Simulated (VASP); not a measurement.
# TiAg (P4/nmm) in VASP: notebook

Aim: see how the results for TiAg move with the level of theory and the settings. Levels: revPBE, PBEsol. Tasks: single point, relaxation of cell and atoms.

All numbers are computed with VASP 6.6.1; they aren't measurements. Logs are shortened: lines on timing, memory, paths and dates and some standing lists are left out, and cuts for length are marked.

### Step 1. The cell of the first run

It takes space group P4/nmm (No. 129, tetragonal). The conventional cell has a = 2.875 Å, b = 2.875 Å, c = 8.039 Å, α = 90.00°, β = 90.00°, γ = 90.00°. Within 3.6 Å of Ti (site symmetry 4mm) lie 8 Ti at 2.77 to 2.88 Å and 4 Ag at 2.89 Å. Within 4.2 Å of Ag (site symmetry 4mm) lie 12 Ag at 2.88 to 4.07 Å and 6 Ti at 2.89 to 4.10 Å.

### Step 2. Single point, revPBE

INCAR

```
PREC = Accurate
ENCUT = 500
EDIFF = 1E-6
ISMEAR = -1
SIGMA = 0.05
LREAL = False
LASPH = True
NELM = 120
ALGO = Normal
ISIF = 2
LWAVE = False
LCHARG = False
GGA = RE
NBANDS = 31
GGA_COMPAT = False
```

KPOINTS

```
regular mesh
0
Gamma
  12 12 5
```

POSCAR

```
TiAg
1.0
    2.8754520962      0.0000000000      0.0000000000
    0.0000000000      2.8754520962      0.0000000000
    0.0000000000      0.0000000000      8.0392489805
Ti Ag
2 2
Direct
    0.0000000000      0.5000000000      0.8831502335
    0.5000000000      0.0000000000      0.1168497665
    0.0000000000      0.5000000000      0.3730322232
    0.5000000000      0.0000000000      0.6269677768
```

Potentials or basis: VASP PAW PBE potentials, release 64 (Ti_sv, Ag).

Command:

```
cat potpaw_PBE.64/Ti_sv/POTCAR potpaw_PBE.64/Ag/POTCAR > POTCAR
mpirun -np 1 vasp_std > vasp.out
```

OUTCAR:

```text
PREC = Accurate
   ENCUT = 500
   EDIFF = 1E-6
   ISMEAR = -1
   LREAL = False
   LASPH = True
   NELM = 120
   ISIF = 2
   GGA = RE

 ion  position               nearest neighbor table
   1  0.000  0.500  0.883-   2 2.77   2 2.77   2 2.77   2 2.77   4 2.89   4 2.89   4 2.89   4 2.89

   2  0.500  0.000  0.117-   1 2.77   1 2.77   1 2.77   1 2.77   3 2.89   3 2.89   3 2.89   3 2.89

   3  0.000  0.500  0.373-   4 2.88   4 2.88   4 2.88   4 2.88   2 2.89   2 2.89   2 2.89   2 2.89

   4  0.500  0.000  0.627-   3 2.88   3 2.88   3 2.88   3 2.88   1 2.89   1 2.89   1 2.89   1 2.89

  LATTYP: Found a simple tetragonal cell.
 ALAT       =     2.8754520962
 C/A-ratio  =     2.7958208697

  Lattice vectors:

 A1 = (   2.8754520962,   0.0000000000,   0.0000000000)
 A2 = (   0.0000000000,   2.8754520962,   0.0000000000)
 A3 = (   0.0000000000,   0.0000000000,   8.0392489805)

Analysis of symmetry for initial positions (statically):
=====================================================================
 Subroutine PRICEL returns:
 Original cell was already a primitive cell.

 Routine SETGRP: Setting up the symmetry group for a
 simple tetragonal supercell.

 Subroutine GETGRP returns: Found 16 space group operations
 (whereof  8 operations were pure point group operations)
 out of a pool of 16 trial point group operations.

The static configuration has the point symmetry D_2d.
 The point group associated with its full space group is D_4h.

Analysis of symmetry for dynamics (positions and initial velocities):
=====================================================================
 Subroutine PRICEL returns:
 Original cell was already a primitive cell.

 Routine SETGRP: Setting up the symmetry group for a
 simple tetragonal supercell.

 Subroutine GETGRP returns: Found 16 space group operations
 (whereof  8 operations were pure point group operations)
 out of a pool of 16 trial point group operations.

The dynamic configuration has the point symmetry D_2d.
 The point group associated with its full space group is D_4h.

 Subroutine INISYM returns: Found 16 space group operations
 (whereof  8 operations are pure point group operations),
 and found     1 'primitive' translations

----------------------------------------------------------------------------------------

                                     Primitive cell

  volume of cell :      66.4703

  direct lattice vectors                    reciprocal lattice vectors
     2.875452096  0.000000000  0.000000000     0.347771400  0.000000000  0.000000000
     0.000000000  2.875452096  0.000000000     0.000000000  0.347771400  0.000000000
     0.000000000  0.000000000  8.039248981     0.000000000  0.000000000  0.124389729

  length of vectors
     2.875452096  2.875452096  8.039248981     0.347771400  0.347771400  0.124389729

  position of ions in fractional coordinates (direct lattice)
     0.000000000  0.500000000  0.883150233
     0.500000000  0.000000000  0.116849767
     0.000000000  0.500000000  0.373032223
     0.500000000  0.000000000  0.626967777

  ion indices of the primitive-cell ions
   primitive index   ion index
                 1           1
                 2           2
                 3           3
                 4           4

----------------------------------------------------------------------------------------

 KPOINTS: regular mesh

Automatic generation of k-mesh.
 Grid dimensions read from file:
 generate k-points for:   12   12    5

 Generating k-lattice:

  Cartesian coordinates                     Fractional coordinates (reciprocal lattice)
     0.028980950  0.000000000  0.000000000     0.083333333  0.000000000  0.000000000
     0.000000000  0.028980950  0.000000000     0.000000000  0.083333333  0.000000000
     0.000000000  0.000000000  0.024877946     0.000000000  0.000000000  0.200000000

  Length of vectors
     0.028980950  0.028980950  0.024877946

  Shift w.r.t. Gamma in fractional coordinates (k-lattice)
     0.000000000  0.000000000  0.000000000

 Subroutine IBZKPT returns following result:
 ===========================================

 Found     84 irreducible k-points:

 Following reciprocal coordinates:
            Coordinates               Weight
  0.000000  0.000000  0.000000      1.000000
  0.083333  0.000000  0.000000      4.000000
  0.166667  0.000000  0.000000      4.000000
  0.250000  0.000000  0.000000      4.000000
  0.333333  0.000000  0.000000      4.000000
  0.416667  0.000000  0.000000      4.000000
[... 16 lines left out ...]
  0.333333  0.333333  0.000000      4.000000
  0.416667  0.333333  0.000000      8.000000
 [... further k-points ...]
   k-points           NKPTS =     84   k-points in BZ     NKDIM =     84   number of bands    NBANDS=     31
   number of dos      NEDOS =    301   number of ions     NIONS =      4
   total plane-waves  NPLWV =  34560
   dimension x,y,z NGX =    24 NGY =   24 NGZ =   60
   dimension x,y,z NGXF=    48 NGYF=   48 NGZF=  120
   ions per type =               2   2
   NGX,Y,Z   is equivalent  to a cutoff of  13.88, 13.88, 12.41 a.u.
   NGXF,Y,Z  is equivalent  to a cutoff of  27.75, 27.75, 24.82 a.u.
 SYSTEM =  unknown system
   PREC   = accura    normal or accurate (medium, high low for compatibility)
   ISTART =      0    job   : 0-new  1-cont  2-samecut
   ICHARG =      2    charge: 1-file 2-atom 10-const
   ISPIN  =      1    spin polarized calculation?
   LNONCOLLINEAR =      F non collinear calculations
   LSORBIT =      F    spin-orbit coupling
   LASPH  =      T    aspherical Exc in radial PAW
   ENCUT  =  500.0 eV  36.75 Ry    6.06 a.u.   5.24  5.24 14.66*2*pi/ulx,y,z
   NELM   =    120;   NELMIN=  2; NELMDL= -5     # of ELM steps
   EDIFF  = 0.1E-05   stopping-criterion for ELM
   LREAL  =      F    real-space projection
   EDIFFG = 0.1E-04   stopping-criterion for IOM
   NSW    =      0    number of steps for IOM
   IBRION =     -1    ionic relax: 0-MD 1-quasi-New 2-CG
   NFREE  =      0    steps in history (QN), initial steepest desc. (CG)
   ISIF   =      2    stress and relaxation
   ISYM   =      2    0-nonsym 1-usesym 2-fastsym
   POTIM  = 0.5000    time-step for ionic-motion
   TEBEG  =    0.0;   TEEND  =   0.0 temperature during run
   PSTRESS=    0.0 pullay stress
   NELECT =      46.0000    total number of electrons
   NUPDOWN=      -1.0000    fix difference up-down
   EMIN   =  10.00;   EMAX   =-10.00  energy-range for DOS
   EFERMI =   0.00;   METHOD = LEGACY
   ISMEAR =    -1;   SIGMA  =   0.05  broadening in eV -4-tet -1-fermi 0-gaus
   EFERMI_NEDOS =   21; number of points for ismear=-14 and -15
   IALGO  =     38    algorithm
   IMIX   =      4    mixing-type and parameters
     AMIX     =   0.40;   BMIX     =  1.00
     AMIX_MAG =   1.60;   BMIX_MAG =  1.00
  volume/ion in A,a.u.               =      16.62       112.14
  Fermi-wavevector in a.u.,A,eV,Ry     =   1.448054  2.736426 28.529531  2.096861
  Thomas-Fermi vector in A             =   2.565939
   LORBIT       =      0    0 simple, 1 ext, 2 COOP (PROOUT), +10 PAW based schemes
   GGA     = RE    functional components
   LHFCALC =     F    Hartree Fock is set to
   AEXX    =    0.0000 exact exchange contribution
   IVDW    =     0    specifies the selected vdW correction
   LEPSILON=     F    determine dielectric tensor
   LRPA    =     F    only Hartree local field effects (RPA)
 non-spin polarized calculation
  energy-cutoff  :      500.00
  volume of cell :       66.47
 maximum number of plane-waves:      1717
 NGX is ok and might be reduce to    24
   NGX = 11   NGY = 11   NGZ = 29

 number of electron      46.0000001 magnetization

 Free energy of the ion-electron system (eV)
  ---------------------------------------------------
  ext. energy  EPLUGINS =         0.00000000
  ---------------------------------------------------
  free energy    TOTEN  =       -19.76065657 eV

  energy without entropy =      -19.74710121  energy(sigma->0) =      -19.75387889

 E-fermi :   9.0055     XC(G=0): -11.9539

 val. band max:        9.0031826181   @ k =   0.5000   0.2500   0.2000
 cond. band min:       9.0142744250   @ k =   0.4167   0.0833   0.0000
 fundamental gap:      0.0110918069
 Fermi energy:         9.0055494861

 k-point     1 :       0.0000    0.0000    0.0000
  band No.  band energies     occupation
      1     -47.9860      2.00000
      2     -47.8484      2.00000
      3     -24.3202      2.00000
      4     -24.0112      2.00000
      5     -24.0112      2.00000
      6     -23.8997      2.00000
[... 23 lines left out ...]
     30      12.0047      0.00000
     31      12.0047      0.00000

 k-point     2 :       0.0833    0.0000    0.0000
  band No.  band energies     occupation
      1     -47.9806      2.00000
      2     -47.8476      2.00000
      3     -24.3163      2.00000
      4     -24.0544      2.00000
      5     -24.0055      2.00000
      6     -23.8838      2.00000
[... 23 lines left out ...]
     30      12.0932      0.00000
     31      12.2184      0.00000

 k-point     3 :       0.1667    0.0000    0.0000
  band No.  band energies     occupation
      1     -47.9654      2.00000
      2     -47.8460      2.00000
      3     -24.3096      2.00000
      4     -24.1458      2.00000
      5     -23.9894      2.00000
      6     -23.9001      2.00000
[... 23 lines left out ...]
     30      12.0114      0.00000
     31      12.2019      0.00000

 k-point     4 :       0.2500    0.0000    0.0000
  band No.  band energies     occupation
      1     -47.9431      2.00000
      2     -47.8454      2.00000
      3     -24.3159      2.00000
      4     -24.2507      2.00000
      5     -23.9652      2.00000
      6     -23.9640      2.00000
[... 635 lines left out ...]
     30      12.4281      0.00000
     31      13.7266      0.00000

 k-point    23 :       0.3333    0.3333    0.0000
  band No.  band energies     occupation
      1     -47.8662      2.00000
      2     -47.8314      2.00000
      3     -24.3402      2.00000
      4     -24.3145      2.00000
      5     -24.1725      2.00000
      6     -24.0299      2.00000
[... 23 lines left out ...]
     30      12.9078      0.00000
     31      13.3815      0.00000

 k-point    24 :       0.4167    0.3333    0.0000
  band No.  band energies     occupation
      1     -47.8495      2.00000
      2     -47.8314      2.00000
      3     -24.3706      2.00000
      4     -24.3619      2.00000
      5     -24.1442      2.00000
      6     -24.0632      2.00000
[... 23 lines left out ...]
     30      13.1034      0.00000
     31      13.6832      0.00000

 [... further k-points ...]

------------------------ aborting loop because EDIFF is reached ----------------------------------------

  FORCE on cell =-STRESS in cart. coord.  units (eV):
  Direction    XX          YY          ZZ          XY          YZ          ZX
  --------------------------------------------------------------------------------------
  -------------------------------------------------------------------------------------
  Total        3.5256637      3.5256637      3.6124194      0.0000000      0.0000000     -0.0000000
  in kB       84.9813666     84.9813666     87.0724963      0.0000000      0.0000000     -0.0000000
  external PRESSURE =      85.6784098 kB  Pullay stress =       0.0000000 kB

 VOLUME and BASIS-vectors are now :
 -----------------------------------------------------------------------------
  energy-cutoff  :      500.00
  volume of cell :       66.47
      direct lattice vectors                 reciprocal lattice vectors
     2.875452096  0.000000000  0.000000000     0.347771400  0.000000000  0.000000000
     0.000000000  2.875452096  0.000000000     0.000000000  0.347771400  0.000000000
     0.000000000  0.000000000  8.039248981     0.000000000  0.000000000  0.124389729

 POSITION                                       TOTAL-FORCE (eV/Angst)
 -----------------------------------------------------------------------------------
      0.00000      1.43773      7.09986         0.000000      0.000000      0.076872
      1.43773      0.00000      0.93938        -0.000000      0.000000     -0.076872
      0.00000      1.43773      2.99890        -0.000000      0.000000     -0.070809
      1.43773      0.00000      5.04035         0.000000      0.000000      0.070809
 -----------------------------------------------------------------------------------
    total drift:                                0.000000      0.000000     -0.000000

  FREE ENERGIE OF THE ION-ELECTRON SYSTEM (eV)
  ---------------------------------------------------
  free  energy   TOTEN  =       -19.7606565685 eV

  energy  without entropy=      -19.7471012068  energy(sigma->0) =      -19.75387889
```

Wall time 1.9 min (1 thread of Oxide Virtual Turin-like, shared host); peak memory 0.24 GiB.

Results:

```yaml
Free_energy: -19.7607 eV
Pressure: 8.6 GPa
Largest_force: 0.077 eV/Å
Band_gap_on_the_k_mesh: zero (bands 23 and 24 overlap by 2.03 eV)
```

Forces in eV/Å, atoms in the order of the input:
```
Ti   0.000  0.000  0.077
Ti   0.000  0.000 -0.077
Ag   0.000  0.000 -0.071
Ag   0.000  0.000  0.071
```

Caveat: the cell stands under pressure; the PAW data sets were made with another functional, which shifts forces and pressure a little.

### Step 3. Relaxation of cell and atoms, PBEsol

This run uses another cell than the first one, of 17.14 Å³/atom.

INCAR

```
SYSTEM = TiAg
ALGO = Normal ; EDIFF = 1E-7
EDIFFG = -0.005 ; ENCUT = 500
GGA = PS ; GGA_COMPAT = .False.
IBRION = 2 ; ISIF = 3
ISMEAR = -1 ; LASPH = .True.
LCHARG = .False. ; LREAL = .False.
LWAVE = .False. ; NELM = 120
NELMIN = 4 ; NSW = 70
PREC = Accurate ; SIGMA = 0.05
```

KPOINTS

```
k-points
0
Gamma
  12 12 5
  0 0 0
```

POSCAR

```
TiAg
1.0
    2.9038121900      0.0000000000      0.0000000000
    0.0000000000      2.9038121900      0.0000000000
    0.0000000000      0.0000000000      8.1327029300
Ti Ag
2 2
Direct
    0.0000000000      0.5000000000      0.8834880000
    0.5000000000      0.0000000000      0.1165120000
    0.0000000000      0.5000000000      0.3732514000
    0.5000000000      0.0000000000      0.6267486000
```

Potentials or basis: VASP PAW PBE potentials, release 64 (Ti_sv, Ag).

Command:

```
cat potpaw_PBE.64/Ti_sv/POTCAR potpaw_PBE.64/Ag/POTCAR > POTCAR
mpirun -np 1 vasp_std > vasp.out
```

It took 9.3 min on 1 thread of Oxide Virtual Turin-like, shared host; peak memory 0.25 GiB.

Results (log left out):

```yaml
Free_energy: -23.6295 eV
Relaxed_volume: 16.59 Å³/atom
Relaxed_cell: a = 2.872 Å, b = 2.872 Å, c = 8.043 Å, α = 90.00°, β = 90.00°, γ = 90.00°
Space_group_after_relaxing_to_0.1_Å: P4/nmm (No. 129)
Energy_gained_by_relaxing: 6.7 meV/atom
Ionic_steps: 8
Pressure_after_relaxing: 0.0 GPa
Band_gap_on_the_k_mesh: zero (bands 23 and 24 overlap by 2.04 eV)
```

Step by step:
| step | energy change (eV) | largest force (eV/Å) | pressure (GPa) | volume (Å³) |
| --- | --- | --- | --- | --- |
| 1 | 0.0000 | 0.0479 | -3.76 | 68.58 |
| 2 | -0.0082 | 0.1343 | 3.46 | 64.66 |
| 3 | -0.0265 | 0.0514 | -0.02 | 66.39 |
| 4 | -0.0265 | 0.0534 | 0.05 | 66.35 |
| 5 | -0.0266 | 0.0152 | 0.07 | 66.33 |
| 6 | -0.0267 | 0.0019 | 0.07 | 66.32 |
| 7 | -0.0267 | 0.0019 | -0.06 | 66.39 |
| 8 | -0.0267 | 0.0008 | -0.01 | 66.37 |

Final structure:
```
CELL_PARAMETERS angstrom
2.87248 0.00000 0.00000
0.00000 2.87248 0.00000
0.00000 0.00000 8.04326
ATOMIC_POSITIONS crystal
Ti 0.00000 0.50000 0.88325
Ti 0.50000 0.00000 0.11675
Ag 0.00000 0.50000 0.37308
Ag 0.50000 0.00000 0.62692
```

Levels at points of the mesh, in eV from the Fermi level:
```tsv
k point	band 21	band 22	band 23	band 24	band 25	band 26
(0.00, 0.00, 0.00)	-3.50	-1.53	-1.02	0.19	1.26	1.26
(0.50, 0.00, 0.00)	-0.97	-0.97	-0.08	-0.08	0.45	0.45
(0.50, 0.50, 0.00)	-1.27	-1.27	1.70	1.70	2.00	2.00
```

Caveat: the PAW data sets were made with another functional, which shifts forces and pressure a little.
